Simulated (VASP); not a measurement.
# BeB12C2 (R-3m) in VASP: notebook

Runs on BeB12C2. Level: PBEsol. Tasks: single point.

Everything below comes from runs of VASP 6.6.1. Logs are shortened: lines on timing, memory, paths and dates and some standing lists are left out, and cuts for length are marked.

**1. The cell of the first run**

It takes space group R-3m (No. 166, trigonal). The conventional cell has a = 5.602 Å, b = 5.602 Å, c = 12.375 Å, α = 90.00°, β = 90.00°, γ = 120.00°. Within 2.2 Å of Be (site symmetry -3m) lie 2 C at 1.67 Å. B (site symmetry m) has 1 C at 1.56 Å and 5 B at 1.78 to 1.83 Å within 2.1 Å. Within 2.3 Å of B (site symmetry m) lie 6 B at 1.73 to 1.85 Å. Within 2.1 Å of C (site symmetry 3m) lie 3 B at 1.56 Å and 1 Be at 1.67 Å.

**2. Single point, PBEsol**

Input file INCAR:

```
SYSTEM = BeB12C2
PREC = Accurate
ENCUT = 600
EDIFF = 1E-6
ISMEAR = 0
SIGMA = 0.01
LREAL = .False.
LASPH = .True.
NELM = 120
ALGO = Normal
ISIF = 2
LWAVE = .False.
LCHARG = .False.
GGA = PS
NBANDS = 36
GGA_COMPAT = .False.
```

Input file KPOINTS:

```
Automatic mesh
0
Gamma
  4 4 4
  0 0 0
```

Input file POSCAR:

```
BeB12C2
1.0
    2.8009660000      1.6171380000      4.1250120000
   -2.8009660000      1.6171380000      4.1250120000
    0.0000000000     -3.2342770000      4.1250120000
Be B C
1 12 2
Direct
    0.5000000000      0.5000000000      0.5000000000
    0.6794930000      0.1967110000      0.1967110000
    0.1967110000      0.1967110000      0.6794930000
    0.1967110000      0.6794930000      0.1967110000
    0.3205070000      0.8032890000      0.8032890000
    0.8032890000      0.8032890000      0.3205070000
    0.8032890000      0.3205070000      0.8032890000
    0.3326870000      0.0026560000      0.0026560000
    0.0026560000      0.0026560000      0.3326870000
    0.0026560000      0.3326870000      0.0026560000
    0.6673130000      0.9973440000      0.9973440000
    0.9973440000      0.9973440000      0.6673130000
    0.9973440000      0.6673130000      0.9973440000
    0.6348270000      0.6348270000      0.6348270000
    0.3651730000      0.3651730000      0.3651730000
```

Potentials or basis: VASP PAW PBE potentials, release 64 (Be, B, C).

The run is started by

```sh
$ cat potpaw_PBE.64/Be/POTCAR potpaw_PBE.64/B/POTCAR potpaw_PBE.64/C/POTCAR > POTCAR
$ mpirun -np 1 vasp_std > vasp.out
```

OUTCAR:

```text
SYSTEM = BeB12C2
   PREC = Accurate
   ENCUT = 600
   EDIFF = 1E-6
   ISMEAR = 0
   LREAL = .False.
   LASPH = .True.
   NELM = 120
   ISIF = 2
   GGA = PS

 ion  position               nearest neighbor table
   1  0.500  0.500  0.500-  14 1.67  15 1.67
   2  0.679  0.197  0.197-  15 1.56   7 1.78   6 1.78  11 1.80  10 1.83   9 1.83
   3  0.197  0.197  0.679-  15 1.56   7 1.78   5 1.78  12 1.80   8 1.83  10 1.83
   4  0.197  0.679  0.197-  15 1.56   5 1.78   6 1.78  13 1.80   8 1.83   9 1.83
   5  0.321  0.803  0.803-  14 1.56   4 1.78   3 1.78   8 1.80  13 1.83  12 1.83
   6  0.803  0.803  0.321-  14 1.56   4 1.78   2 1.78   9 1.80  13 1.83  11 1.83
   7  0.803  0.321  0.803-  14 1.56   2 1.78   3 1.78  10 1.80  11 1.83  12 1.83
   8  0.333  0.003  0.003-  11 1.73   5 1.80   4 1.83   3 1.83   9 1.85  10 1.85
   9  0.003  0.003  0.333-  12 1.73   6 1.80   2 1.83   4 1.83  10 1.85   8 1.85
  10  0.003  0.333  0.003-  13 1.73   7 1.80   2 1.83   3 1.83   9 1.85   8 1.85
  11  0.667  0.997  0.997-   8 1.73   2 1.80   7 1.83   6 1.83  12 1.85  13 1.85
  12  0.997  0.997  0.667-   9 1.73   3 1.80   7 1.83   5 1.83  11 1.85  13 1.85
  13  0.997  0.667  0.997-  10 1.73   4 1.80   5 1.83   6 1.83  12 1.85  11 1.85
  14  0.635  0.635  0.635-   6 1.56   5 1.56   7 1.56   1 1.67
  15  0.365  0.365  0.365-   3 1.56   2 1.56   4 1.56   1 1.67

  LATTYP: Found a trigonal (rhomboedric) cell.
 ALAT       =     5.2417811710
 COS(alpha) =     0.4289319054

  Lattice vectors:

 A1 = (   2.8009660000,   1.6171380000,   4.1250120000)
 A2 = (  -2.8009660000,   1.6171380000,   4.1250120000)
 A3 = (   0.0000000000,  -3.2342770000,   4.1250120000)

Analysis of symmetry for initial positions (statically):
=====================================================================
 Subroutine PRICEL returns:
 Original cell was already a primitive cell.

 Routine SETGRP: Setting up the symmetry group for a
 trigonal (rhombohedral) supercell.

 Subroutine GETGRP returns: Found 12 space group operations
 (whereof 12 operations were pure point group operations)
 out of a pool of 12 trial point group operations.

The static configuration has the point symmetry D_3d.

Analysis of symmetry for dynamics (positions and initial velocities):
=====================================================================
 Subroutine PRICEL returns:
 Original cell was already a primitive cell.

 Routine SETGRP: Setting up the symmetry group for a
 trigonal (rhombohedral) supercell.

 Subroutine GETGRP returns: Found 12 space group operations
 (whereof 12 operations were pure point group operations)
[... 135 lines left out ...]
     AMIX     =   0.40;   BMIX     =  1.00
     AMIX_MAG =   1.60;   BMIX_MAG =  1.00
  volume/ion in A,a.u.               =       7.47        50.44
  Fermi-wavevector in a.u.,A,eV,Ry     =   1.216514  2.298877 20.135333  1.479905
  Thomas-Fermi vector in A             =   2.351865
   LORBIT       =      0    0 simple, 1 ext, 2 COOP (PROOUT), +10 PAW based schemes
   GGA     = PS    functional components
   LHFCALC =     F    Hartree Fock is set to
   AEXX    =    0.0000 exact exchange contribution
   IVDW    =     0    specifies the selected vdW correction
   LEPSILON=     F    determine dielectric tensor
   LRPA    =     F    only Hartree local field effects (RPA)
 non-spin polarized calculation
 Gauss-broadening in eV      SIGMA  =   0.01
  energy-cutoff  :      600.00
  volume of cell :      112.11
 maximum number of plane-waves:      3763
 NGX is ok and might be reduce to    42
   NGX = 21   NGY = 21   NGZ = 21

 number of electron      46.0000000 magnetization

 Free energy of the ion-electron system (eV)
  ---------------------------------------------------
  ext. energy  EPLUGINS =         0.00000000
  ---------------------------------------------------
  free energy    TOTEN  =      -108.23981537 eV

  energy without entropy =     -108.23981537  energy(sigma->0) =     -108.23981537

 E-fermi :   5.0682     XC(G=0): -11.4883

 val. band max:        5.0098447090   @ k =   0.5000   0.2500   0.0000
 cond. band min:       5.1246148954   @ k =   0.5000   0.2500   0.2500
 fundamental gap:      0.1147701864
 Fermi energy:         5.0682202911

 k-point     1 :       0.0000    0.0000    0.0000
  band No.  band energies     occupation
      1     -10.2070      2.00000
      2      -6.6453      2.00000
      3      -6.6052      2.00000
      4      -5.0586      2.00000
      5      -5.0586      2.00000
      6      -4.3966      2.00000
[... 483 lines left out ...]
     34      13.1567      0.00000
     35      13.3181      0.00000
 [bands above 35 left out]

------------------------ aborting loop because EDIFF is reached ----------------------------------------

  FORCE on cell =-STRESS in cart. coord.  units (eV):
  Direction    XX          YY          ZZ          XY          YZ          ZX
  --------------------------------------------------------------------------------------
  -------------------------------------------------------------------------------------
  Total       -1.9056916     -1.9056913     -1.5053498      0.0000000      0.0000001     -0.0000000
  in kB      -27.2352724    -27.2352677    -21.5137708      0.0000000      0.0000017     -0.0000000
  external PRESSURE =     -25.3281036 kB  Pullay stress =       0.0000000 kB

 VOLUME and BASIS-vectors are now :
 -----------------------------------------------------------------------------
  energy-cutoff  :      600.00
  volume of cell :      112.11
      direct lattice vectors                 reciprocal lattice vectors
     2.800966000  1.617138000  4.125012000     0.178509843  0.103062715  0.080807854
    -2.800966000  1.617138000  4.125012000    -0.178509843  0.103062715  0.080807854
     0.000000000 -3.234277000  4.125012000     0.000000000 -0.206125429  0.080807829

 POSITION                                       TOTAL-FORCE (eV/Angst)
 -----------------------------------------------------------------------------------
      0.00000     -0.00000      6.18752        -0.000000     -0.000000     -0.000000
      1.35226      0.78072      4.42579        -0.010398     -0.006003      0.005404
      0.00000     -1.56145      4.42579        -0.000000      0.012007      0.005404
     -1.35226      0.78072      4.42579         0.010398     -0.006003      0.005404
     -1.35226     -0.78073      7.94925         0.010398      0.006003     -0.005404
      0.00000      1.56145      7.94925        -0.000000     -0.012007     -0.005404
      1.35226     -0.78073      7.94925        -0.010398      0.006003     -0.005404
      0.92441      0.53371      1.39425        -0.040252     -0.023240     -0.033458
      0.00000     -1.06741      1.39425        -0.000000      0.046479     -0.033458
     -0.92441      0.53371      1.39425         0.040252     -0.023240     -0.033458
     -0.92441     -0.53371     10.98079         0.040252      0.023240      0.033458
      0.00000      1.06741     10.98079        -0.000000     -0.046479      0.033458
      0.92441     -0.53371     10.98079        -0.040252      0.023240      0.033458
      0.00000     -0.00000      7.85601        -0.000000     -0.000000      0.152675
      0.00000     -0.00000      4.51903        -0.000000      0.000000     -0.152675
 -----------------------------------------------------------------------------------
    total drift:                                0.000000      0.000000     -0.000000

  FREE ENERGIE OF THE ION-ELECTRON SYSTEM (eV)
  ---------------------------------------------------
  free  energy   TOTEN  =      -108.2398153678 eV

  energy  without entropy=     -108.2398153678  energy(sigma->0) =     -108.23981537
```

OSZICAR:

```text
N       E                     dE             d eps       ncg     rms          rms(c)
DAV:   1     0.115041259693E+03    0.11504E+03   -0.23275E+04   936   0.131E+03
DAV:   2    -0.104524251362E+03   -0.21957E+03   -0.20751E+03  1196   0.245E+02
DAV:   3    -0.113980411213E+03   -0.94562E+01   -0.93416E+01  1248   0.474E+01
DAV:   4    -0.114131157300E+03   -0.15075E+00   -0.15034E+00  1184   0.646E+00
DAV:   5    -0.114134554147E+03   -0.33968E-02   -0.33936E-02  1208   0.903E-01    0.130E+01
DAV:   6    -0.109365988558E+03    0.47686E+01   -0.56969E+00  1144   0.996E+00    0.699E+00
DAV:   7    -0.108270088990E+03    0.10959E+01   -0.26840E+00  1160   0.699E+00    0.241E+00
DAV:   8    -0.108241683577E+03    0.28405E-01   -0.20841E-01  1140   0.204E+00    0.952E-01
DAV:   9    -0.108239634127E+03    0.20494E-02   -0.14471E-02  1184   0.590E-01    0.169E-01
DAV:  10    -0.108239756327E+03   -0.12220E-03   -0.15073E-03  1180   0.189E-01    0.610E-02
DAV:  11    -0.108239810490E+03   -0.54163E-04   -0.15682E-04  1136   0.684E-02    0.158E-02
DAV:  12    -0.108239814197E+03   -0.37072E-05   -0.15315E-05  1216   0.199E-02    0.726E-03
DAV:  13    -0.108239815409E+03   -0.12120E-05   -0.21631E-06   976   0.813E-03    0.134E-03
DAV:  14    -0.108239815368E+03    0.40885E-07   -0.34005E-07   624   0.326E-03
   1 F= -.10823982E+03 E0= -.10823982E+03  d E =-.983134E-17
```

Wall time 75 s (1 thread of Intel Xeon 8481C, shared host); peak memory 0.28 GiB.

What came out:

```yaml
Free_energy: -108.2398 eV
Pressure: -2.5 GPa
Largest_force: 0.153 eV/Å
Band_gap_on_the_k_mesh: 0.11 eV (least direct gap 0.18 eV)
```

Forces on the atoms (eV/Å):
```
Be   0.000  0.000  0.000
B   -0.010 -0.006  0.005
B    0.000  0.012  0.005
B    0.010 -0.006  0.005
B    0.010  0.006 -0.005
B    0.000 -0.012 -0.005
B   -0.010  0.006 -0.005
B   -0.040 -0.023 -0.033
B    0.000  0.046 -0.033
B    0.040 -0.023 -0.033
B    0.040  0.023  0.033
B    0.000 -0.046  0.033
B   -0.040  0.023  0.033
C    0.000  0.000  0.153
C    0.000  0.000 -0.153
```

Stress tensor (GPa, compression positive):
```
-2.72  0.00  0.00
 0.00 -2.72  0.00
 0.00  0.00 -2.15
```

Caveat: the PAW data sets were made with another functional, which shifts forces and pressure a little. A k mesh can miss the band edges.

**3. Single point, PBEsol**

Input file INCAR:

```
PREC = Accurate
ENCUT = 600
EDIFF = 1E-6
ISMEAR = 0
SIGMA = 0.01
LREAL = F
LASPH = T
NELM = 120
ALGO = Normal
ISIF = 2
LWAVE = F
LCHARG = F
GGA = PS
NBANDS = 36
GGA_COMPAT = F
```

Input file KPOINTS:

```
regular mesh
0
Gamma
  4 4 4
```

POSCAR is that of step 2.

Potentials or basis: VASP PAW PBE potentials, release 64 (Be, B, C).

The run is started by

```sh
$ cat potpaw_PBE.64/Be/POTCAR potpaw_PBE.64/B/POTCAR potpaw_PBE.64/C/POTCAR > POTCAR
$ mpirun -np 1 vasp_std > vasp.out
```

It took 1.9 min on 1 thread of Intel Xeon (Emerald Rapids), shared host; peak memory 0.28 GiB.

The run converged. Its results:

```
Free energy            : -108.2398 eV
Pressure               : -2.5 GPa
Largest force          : 0.153 eV/Å
Band gap on the k mesh : 0.11 eV (least direct gap 0.18 eV)
```

Forces on the atoms (eV/Å):
```
Be   0.000  0.000  0.000
B   -0.010 -0.006  0.005
B    0.000  0.012  0.005
B    0.010 -0.006  0.005
B    0.010  0.006 -0.005
B    0.000 -0.012 -0.005
B   -0.010  0.006 -0.005
B   -0.040 -0.023 -0.033
B    0.000  0.046 -0.033
B    0.040 -0.023 -0.033
B    0.040  0.023  0.033
B    0.000 -0.046  0.033
B   -0.040  0.023  0.033
C    0.000  0.000  0.153
C    0.000  0.000 -0.153
```

Stress tensor (GPa, compression positive):
```
-2.72  0.00  0.00
 0.00 -2.72  0.00
 0.00  0.00 -2.15
```

Levels at points of the mesh, in eV from the valence-band top:
| k point | band 20 | band 21 | band 22 | band 23 | band 24 | band 25 | band 26 | band 27 |
| --- | --- | --- | --- | --- | --- | --- | --- | --- |
| (0.00, 0.00, 0.00) | -0.92 | -0.92 | -0.44 | -0.44 | 0.24 | 5.38 | 5.38 | 6.57 |
| (0.50, 0.00, 0.00) | -1.40 | -1.15 | -0.90 | -0.51 | 0.18 | 3.56 | 3.68 | 4.50 |
| (0.50, 0.50, 0.00) | -2.07 | -2.06 | -1.31 | -0.07 | 1.05 | 3.06 | 3.60 | 5.57 |
| (0.50, 0.50, 0.50) | -1.33 | -1.20 | -1.16 | -1.16 | 1.04 | 3.57 | 3.57 | 4.24 |

Caveat: the PAW data sets were made with another functional, which shifts forces and pressure a little. A k mesh can miss the band edges.
